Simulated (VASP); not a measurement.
Wanted: the native input for a VASP 6.6.1 run.

- Task: md scan
- Functional: LDA
- Potentials or basis: VASP PAW LDA potentials, release 64 (Sb)
- Cutoff: 230 eV
- k mesh: 10 × 10 × 10
- Occupations: methfessel-paxton, width 0.1 eV
- Spin: no spin polarisation
- Mode name: mode at H
- Step ang: 0.01
- Start ang: -0.04
- Mode mass amu: 60.88
- Ladder: scan
- Ladder role: point
- Ladder axis: SIGMA
- Ladder value: 0.1
- Further INCAR settings: ALGO = Normal; EDIFF = 0.001; ISYM = 0; IBRION = 0; POTIM = 1; NSW = 9

The structure of Sb lies in POSCAR:

```
Sb
1.0
    3.7426817726      0.0000000000      0.0000000000
    0.0000000000      3.7426817726      0.0000000000
    0.0000000000      0.0000000000      3.7426817726
Sb
2
Direct
   -0.0053437618      0.0000000000      0.0000000000
    0.5053437618      0.5000000000      0.5000000000

    0.0050000000   0.0000000000   0.0000000000
   -0.0050000000   0.0000000000   0.0000000000
```

This isn't the form of Sb at room conditions, which is rhombohedral.

These files were run (other wordings do the same):

INCAR

```
SYSTEM = Sb
GGA      = CA             ! functional
PREC     = Accurate       ! precision mode
ENCUT    = 230            ! plane-wave cutoff, eV
EDIFF    = 0.001          ! SCF threshold, eV
ALGO     = Normal         ! electronic algorithm
LREAL    = .FALSE.        ! projectors in reciprocal space
LASPH    = .TRUE.         ! aspherical terms in the spheres
ISMEAR   = 1              ! smearing method
SIGMA    = 0.1            ! smearing width, eV
ISYM     = 0            
LWAVE    = .FALSE.        ! write WAVECAR
LCHARG   = .FALSE.        ! write CHGCAR
IBRION   = 0              ! ionic algorithm
SMASS    = -2           
POTIM    = 1              ! step
NSW      = 9              ! ionic steps
NELMIN   = 4            
KPAR     = 2
```

KPOINTS

```
Automatic mesh
0
Gamma
  10 10 10
  0 0 0
```

Potentials or basis: VASP PAW LDA potentials, release 64 (Sb).

Launch:

```bash
$ cat potpaw_LDA.64/Sb/POTCAR > POTCAR
$ mpirun -np 2 vasp_std > vasp.out
```

It took 44 s on 2 MPI ranks on AMD EPYC 9R45 96-Core Processor (Zen 5), with other jobs on the host, peak memory 0.21 GiB a rank.
